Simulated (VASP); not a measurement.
# CeCoGeH (P4/nmm) in VASP: single point with r2SCAN

Aim: the single point of CeCoGeH with r2SCAN.

Program: VASP 6.6.1. These are calculated values, not measurements. Logs are shortened: lines on timing, memory, paths and dates and some standing lists are left out, and cuts for length are marked.

### 1 Starting point

The structure is tetragonal, space group P4/nmm (No. 129). Conventional cell: a = 4.009 Å, b = 4.009 Å, c = 7.676 Å, α = 90.00°, β = 90.00°, γ = 90.00°. Ce (site symmetry 4mm) has 4 H at 2.40 Å as nearest neighbours. H (site symmetry -4m2) has 4 Ce at 2.40 Å as nearest neighbours. Ge (site symmetry 4mm) has 4 Co at 2.37 Å as nearest neighbours. Co (site symmetry -4m2) has 4 Ge at 2.37 Å as nearest neighbours.

### 2 Single point, r2SCAN

POSCAR reads:

```
CeCoGeH
1.0
    4.0093490000      0.0000000000      0.0000000000
    0.0000000000      4.0093490000      0.0000000000
    0.0000000000      0.0000000000      7.6763160000
Ce H Ge Co
2 2 2 2
Direct
    0.2500000000      0.2500000000      0.6709000000
    0.7500000000      0.7500000000      0.3291000000
    0.2500000000      0.7500000000      0.5000000000
    0.7500000000      0.2500000000      0.5000000000
    0.2500000000      0.2500000000      0.1643000000
    0.7500000000      0.7500000000      0.8357000000
    0.7500000000      0.2500000000      0.0000000000
    0.2500000000      0.7500000000      0.0000000000
```

INCAR.step1 reads:

```
SYSTEM = CeCoGeH
  PREC = Accurate
  ENCUT = 520
  ISMEAR = 0
  SIGMA = 0.2121
  LREAL = .False.
  LASPH = .True.
  NELM = 80
  NBANDS = 46
  GGA = PE
  ALGO = Normal
  EDIFF = 1E-4
  LWAVE = .True.
  LCHARG = .False.
```

INCAR.step2 reads:

```
SYSTEM = CeCoGeH
  PREC = Accurate
  ENCUT = 520
  EDIFF = 1E-7
  ISMEAR = 0
  SIGMA = 0.2121
  LREAL = .False.
  LASPH = .True.
  NELM = 80
  ALGO = Normal
  ISIF = 2
  LWAVE = .False.
  LCHARG = .False.
  METAGGA = R2SCAN
  LMIXTAU = .True.
  NBANDS = 46
  ISTART = 1
```

KPOINTS reads:

```
Automatic mesh
0
Gamma
  5 5 3
  0 0 0
```

Potentials or basis: VASP PAW PBE potentials, release 64 (Ce, H, Ge_d, Co).

Launch:

```sh
cat potpaw_PBE.64/Ce/POTCAR potpaw_PBE.64/H/POTCAR potpaw_PBE.64/Ge_d/POTCAR potpaw_PBE.64/Co/POTCAR > POTCAR
cp INCAR.step1 INCAR
mpirun -np 1 vasp_std > vasp.out
cp INCAR.step2 INCAR
mpirun -np 1 vasp_std > vasp.out
```

OUTCAR:

```text
SYSTEM = CeCoGeH
   PREC = Accurate
   ENCUT = 520
   EDIFF = 1E-7
   ISMEAR = 0
   LREAL = .False.
   LASPH = .True.
   NELM = 80
   ISIF = 2
   METAGGA = R2SCAN
   ISTART = 1

 ion  position               nearest neighbor table
   1  0.250  0.250  0.671-
   2  0.750  0.750  0.329-
   3  0.250  0.750  0.500-
   4  0.750  0.250  0.500-
   5  0.250  0.250  0.164-   7 2.37   8 2.37   8 2.37   7 2.37
   6  0.750  0.750  0.836-   7 2.37   8 2.37   7 2.37   8 2.37
   7  0.750  0.250  0.000-   5 2.37   6 2.37   6 2.37   5 2.37   8 2.84   8 2.84   8 2.84   8 2.84

   8  0.250  0.750  0.000-   5 2.37   6 2.37   5 2.37   6 2.37   7 2.84   7 2.84   7 2.84   7 2.84

  LATTYP: Found a simple tetragonal cell.
 ALAT       =     4.0093490000
 C/A-ratio  =     1.9146040916

  Lattice vectors:

 A1 = (   4.0093490000,   0.0000000000,   0.0000000000)
 A2 = (   0.0000000000,   4.0093490000,   0.0000000000)
 A3 = (   0.0000000000,   0.0000000000,   7.6763160000)

Analysis of symmetry for initial positions (statically):
=====================================================================
 Subroutine PRICEL returns:
 Original cell was already a primitive cell.

 Routine SETGRP: Setting up the symmetry group for a
 simple tetragonal supercell.

 Subroutine GETGRP returns: Found 16 space group operations
 (whereof  4 operations were pure point group operations)
 out of a pool of 16 trial point group operations.

The static configuration has the point symmetry C_2h.
 The point group associated with its full space group is D_4h.

Analysis of symmetry for dynamics (positions and initial velocities):
=====================================================================
 Subroutine PRICEL returns:
 Original cell was already a primitive cell.

 Routine SETGRP: Setting up the symmetry group for a
 simple tetragonal supercell.

 Subroutine GETGRP returns: Found 16 space group operations
 (whereof  4 operations were pure point group operations)
 out of a pool of 16 trial point group operations.

The dynamic configuration has the point symmetry C_2h.
 The point group associated with its full space group is D_4h.

 Subroutine INISYM returns: Found 16 space group operations
 (whereof  4 operations are pure point group operations),
 and found     1 'primitive' translations

----------------------------------------------------------------------------------------

                                     Primitive cell

  volume of cell :     123.3959

  direct lattice vectors                    reciprocal lattice vectors
     4.009349000  0.000000000  0.000000000     0.249417050  0.000000000  0.000000000
     0.000000000  4.009349000  0.000000000     0.000000000  0.249417050  0.000000000
     0.000000000  0.000000000  7.676316000     0.000000000  0.000000000  0.130270823

  length of vectors
     4.009349000  4.009349000  7.676316000     0.249417050  0.249417050  0.130270823

  position of ions in fractional coordinates (direct lattice)
     0.250000000  0.250000000  0.670900000
     0.750000000  0.750000000  0.329100000
     0.250000000  0.750000000  0.500000000
     0.750000000  0.250000000  0.500000000
     0.250000000  0.250000000  0.164300000
     0.750000000  0.750000000  0.835700000
     0.750000000  0.250000000  0.000000000
     0.250000000  0.750000000  0.000000000

  ion indices of the primitive-cell ions
   primitive index   ion index
                 1           1
                 2           2
                 3           3
                 4           4
                 5           5
                 6           6
                 7           7
                 8           8

----------------------------------------------------------------------------------------

 KPOINTS: Automatic mesh

Automatic generation of k-mesh.
 Grid dimensions read from file:
 generate k-points for:    5    5    3

 Generating k-lattice:

  Cartesian coordinates                     Fractional coordinates (reciprocal lattice)
     0.049883410  0.000000000  0.000000000     0.200000000  0.000000000  0.000000000
     0.000000000  0.049883410  0.000000000     0.000000000  0.200000000  0.000000000
     0.000000000  0.000000000  0.043423608     0.000000000  0.000000000  0.333333333

  Length of vectors
     0.049883410  0.049883410  0.043423608

  Shift w.r.t. Gamma in fractional coordinates (k-lattice)
     0.000000000  0.000000000  0.000000000

 Subroutine IBZKPT returns following result:
 ===========================================

 Found     12 irreducible k-points:

 Following reciprocal coordinates:
            Coordinates               Weight
  0.000000  0.000000  0.000000      1.000000
  0.200000  0.000000  0.000000      4.000000
  0.400000  0.000000  0.000000      4.000000
  0.200000  0.200000  0.000000      4.000000
  0.400000  0.200000  0.000000      8.000000
  0.400000  0.400000  0.000000      4.000000
  0.000000  0.000000  0.333333      2.000000
  0.200000  0.000000  0.333333      8.000000
  0.400000  0.000000  0.333333      8.000000
  0.200000  0.200000  0.333333      8.000000
  0.400000  0.200000  0.333333     16.000000
  0.400000  0.400000  0.333333      8.000000
   k-points           NKPTS =     12   k-points in BZ     NKDIM =     12   number of bands    NBANDS=     46
   number of dos      NEDOS =    301   number of ions     NIONS =      8
   total plane-waves  NPLWV =  54000
   dimension x,y,z NGX =    30 NGY =   30 NGZ =   60
   dimension x,y,z NGXF=    60 NGYF=   60 NGZF=  120
   ions per type =               2   2   2   2
   NGX,Y,Z   is equivalent  to a cutoff of  12.44, 12.44, 12.99 a.u.
   NGXF,Y,Z  is equivalent  to a cutoff of  24.88, 24.88, 25.99 a.u.
 SYSTEM =  CeCoGeH
   PREC   = accura    normal or accurate (medium, high low for compatibility)
   ISTART =      1    job   : 0-new  1-cont  2-samecut
   ICHARG =      0    charge: 1-file 2-atom 10-const
   ISPIN  =      1    spin polarized calculation?
   LNONCOLLINEAR =      F non collinear calculations
   LSORBIT =      F    spin-orbit coupling
   LASPH  =      T    aspherical Exc in radial PAW
   ENCUT  =  520.0 eV  38.22 Ry    6.18 a.u.   7.45  7.45 14.27*2*pi/ulx,y,z
   NELM   =     80;   NELMIN=  2; NELMDL=  0     # of ELM steps
   EDIFF  = 0.1E-06   stopping-criterion for ELM
   LREAL  =      F    real-space projection
   EDIFFG = 0.1E-05   stopping-criterion for IOM
   NSW    =      0    number of steps for IOM
   IBRION =     -1    ionic relax: 0-MD 1-quasi-New 2-CG
   NFREE  =      0    steps in history (QN), initial steepest desc. (CG)
   ISIF   =      2    stress and relaxation
   ISYM   =      2    0-nonsym 1-usesym 2-fastsym
   POTIM  = 0.5000    time-step for ionic-motion
   TEBEG  =    0.0;   TEEND  =   0.0 temperature during run
   PSTRESS=    0.0 pullay stress
   NELECT =      72.0000    total number of electrons
   NUPDOWN=      -1.0000    fix difference up-down
   EMIN   =  10.00;   EMAX   =-10.00  energy-range for DOS
   EFERMI =   0.00;   METHOD = LEGACY
   ISMEAR =     0;   SIGMA  =   0.21  broadening in eV -4-tet -1-fermi 0-gaus
   EFERMI_NEDOS =   21; number of points for ismear=-14 and -15
   IALGO  =     38    algorithm
   IMIX   =      4    mixing-type and parameters
     AMIX     =   0.40;   BMIX     =  1.00
     AMIX_MAG =   1.60;   BMIX_MAG =  1.00
  volume/ion in A,a.u.               =      15.42       104.09
  Fermi-wavevector in a.u.,A,eV,Ry     =   1.367998  2.585141 25.462196  1.871419
  Thomas-Fermi vector in A             =   2.494001
   LORBIT       =      0    0 simple, 1 ext, 2 COOP (PROOUT), +10 PAW based schemes
   METAGGA = R2SCAN    functional components
   LHFCALC =     F    Hartree Fock is set to
   AEXX    =    0.0000 exact exchange contribution
   IVDW    =     0    specifies the selected vdW correction
   LEPSILON=     F    determine dielectric tensor
   LRPA    =     F    only Hartree local field effects (RPA)
 non-spin polarized calculation
 Gauss-broadening in eV      SIGMA  =   0.21
  energy-cutoff  :      520.00
  volume of cell :      123.40
 maximum number of plane-waves:      3349
 NGX is ok and might be reduce to    30
   NGX = 15   NGY = 15   NGZ = 29

 number of electron      71.9999948 magnetization

 Free energy of the ion-electron system (eV)
  ---------------------------------------------------
  ext. energy  EPLUGINS =         0.00000000
  ---------------------------------------------------
  free energy    TOTEN  =      -127.61380153 eV

  energy without entropy =     -127.44001509  energy(sigma->0) =     -127.52690831

 E-fermi :   7.7795     XC(G=0): -12.2195

 val. band max:        7.7493655320   @ k =   0.0000   0.0000   0.3333
 cond. band min:       7.8300949351   @ k =   0.2000   0.0000   0.3333
 fundamental gap:      0.0807294031
 Fermi energy:         7.7794610452

 k-point     1 :       0.0000    0.0000    0.0000
  band No.  band energies     occupation
      1     -28.2925      2.00000
      2     -28.2108      2.00000
      3     -16.8549      2.00000
      4     -16.8549      2.00000
      5     -16.8483      2.00000
      6     -16.8483      2.00000
[... 38 lines left out ...]
     45       8.3080      0.00042
     46       8.3591      0.00011

 k-point     2 :       0.2000    0.0000    0.0000
  band No.  band energies     occupation
      1     -28.2753      2.00000
      2     -28.2091      2.00000
      3     -16.8549      2.00000
      4     -16.8540      2.00000
      5     -16.8498      2.00000
      6     -16.8490      2.00000
[... 38 lines left out ...]
     45       8.2722      0.00102
     46       8.2882      0.00069

 k-point     3 :       0.4000    0.0000    0.0000
  band No.  band energies     occupation
      1     -28.2397      2.00000
      2     -28.2143      2.00000
      3     -16.8545      2.00000
      4     -16.8526      2.00000
      5     -16.8521      2.00000
      6     -16.8504      2.00000
[... 38 lines left out ...]
     45       8.2667      0.00116
     46       8.2743      0.00097

 k-point     4 :       0.2000    0.2000    0.0000
  band No.  band energies     occupation
      1     -28.2600      2.00000
      2     -28.2062      2.00000
      3     -16.8572      2.00000
      4     -16.8521      2.00000
      5     -16.8516      2.00000
      6     -16.8495      2.00000
[... 332 lines left out ...]
     45       8.2895      0.00067
     46       8.2961      0.00057

 k-point    11 :       0.4000    0.2000    0.3333
  band No.  band energies     occupation
      1     -28.2284      2.00000
      2     -28.2079      2.00000
      3     -16.8578      2.00000
      4     -16.8553      2.00000
      5     -16.8513      2.00000
      6     -16.8507      2.00000
[... 38 lines left out ...]
     45       8.2554      0.00151
     46       8.2807      0.00083

 k-point    12 :       0.4000    0.4000    0.3333
  band No.  band energies     occupation
      1     -28.2075      2.00000
      2     -28.1996      2.00000
      3     -16.8610      2.00000
      4     -16.8598      2.00000
      5     -16.8515      2.00000
      6     -16.8514      2.00000
[... 38 lines left out ...]
     45       8.2400      0.00213
     46       8.2530      0.00159

------------------------ aborting loop because EDIFF is reached ----------------------------------------

  FORCE on cell =-STRESS in cart. coord.  units (eV):
  Direction    XX          YY          ZZ          XY          YZ          ZX
  --------------------------------------------------------------------------------------
  -------------------------------------------------------------------------------------
  Total       -3.7580736     -3.7580736     -4.0166569      0.0000000     -0.0000000      0.0000000
  in kB      -48.7949974    -48.7949974    -52.1524540      0.0000000     -0.0000000      0.0000000
  external PRESSURE =     -49.9141496 kB  Pullay stress =       0.0000000 kB

 VOLUME and BASIS-vectors are now :
 -----------------------------------------------------------------------------
  energy-cutoff  :      520.00
  volume of cell :      123.40
      direct lattice vectors                 reciprocal lattice vectors
     4.009349000  0.000000000  0.000000000     0.249417050  0.000000000  0.000000000
     0.000000000  4.009349000  0.000000000     0.000000000  0.249417050  0.000000000
     0.000000000  0.000000000  7.676316000     0.000000000  0.000000000  0.130270823

 POSITION                                       TOTAL-FORCE (eV/Angst)
 -----------------------------------------------------------------------------------
      1.00234      1.00234      5.15004         0.000000     -0.000000      0.514305
      3.00701      3.00701      2.52628         0.000000     -0.000000     -0.514305
      1.00234      3.00701      3.83816         0.000000      0.000000     -0.000000
      3.00701      1.00234      3.83816        -0.000000      0.000000      0.000000
      1.00234      1.00234      1.26122         0.000000     -0.000000     -0.108530
      3.00701      3.00701      6.41510        -0.000000     -0.000000      0.108530
      3.00701      1.00234      0.00000        -0.000000      0.000000     -0.000000
      1.00234      3.00701      0.00000        -0.000000      0.000000     -0.000000
 -----------------------------------------------------------------------------------
    total drift:                                0.000000      0.000000     -0.000000

  FREE ENERGIE OF THE ION-ELECTRON SYSTEM (eV)
  ---------------------------------------------------
  free  energy   TOTEN  =      -127.6138015265 eV

  energy  without entropy=     -127.4400150915  energy(sigma->0) =     -127.52690831
```

It took 9.6 min on 1 thread of AMD EPYC 9R14 (Zen 4), shared host; peak memory 0.26 GiB.

Results:

- Free energy: -127.6138 eV
- Pressure: -5.0 GPa
- Largest force: 0.514 eV/Å
- Band gap on the k mesh: none (metal or under the smearing width)

Forces in eV/Å, atoms in the order of the input:
```
Ce   0.000  0.000  0.514
Ce   0.000  0.000 -0.514
H    0.000  0.000  0.000
H    0.000  0.000  0.000
Ge   0.000  0.000 -0.109
Ge   0.000  0.000  0.109
Co   0.000  0.000  0.000
Co   0.000  0.000  0.000
```

Caveat: the PAW data sets were made with another functional, which shifts forces and pressure a little; without U or exact exchange the f levels are misplaced, which can shift volumes. Spin-orbit coupling is left out, which matters for the levels of Ce.
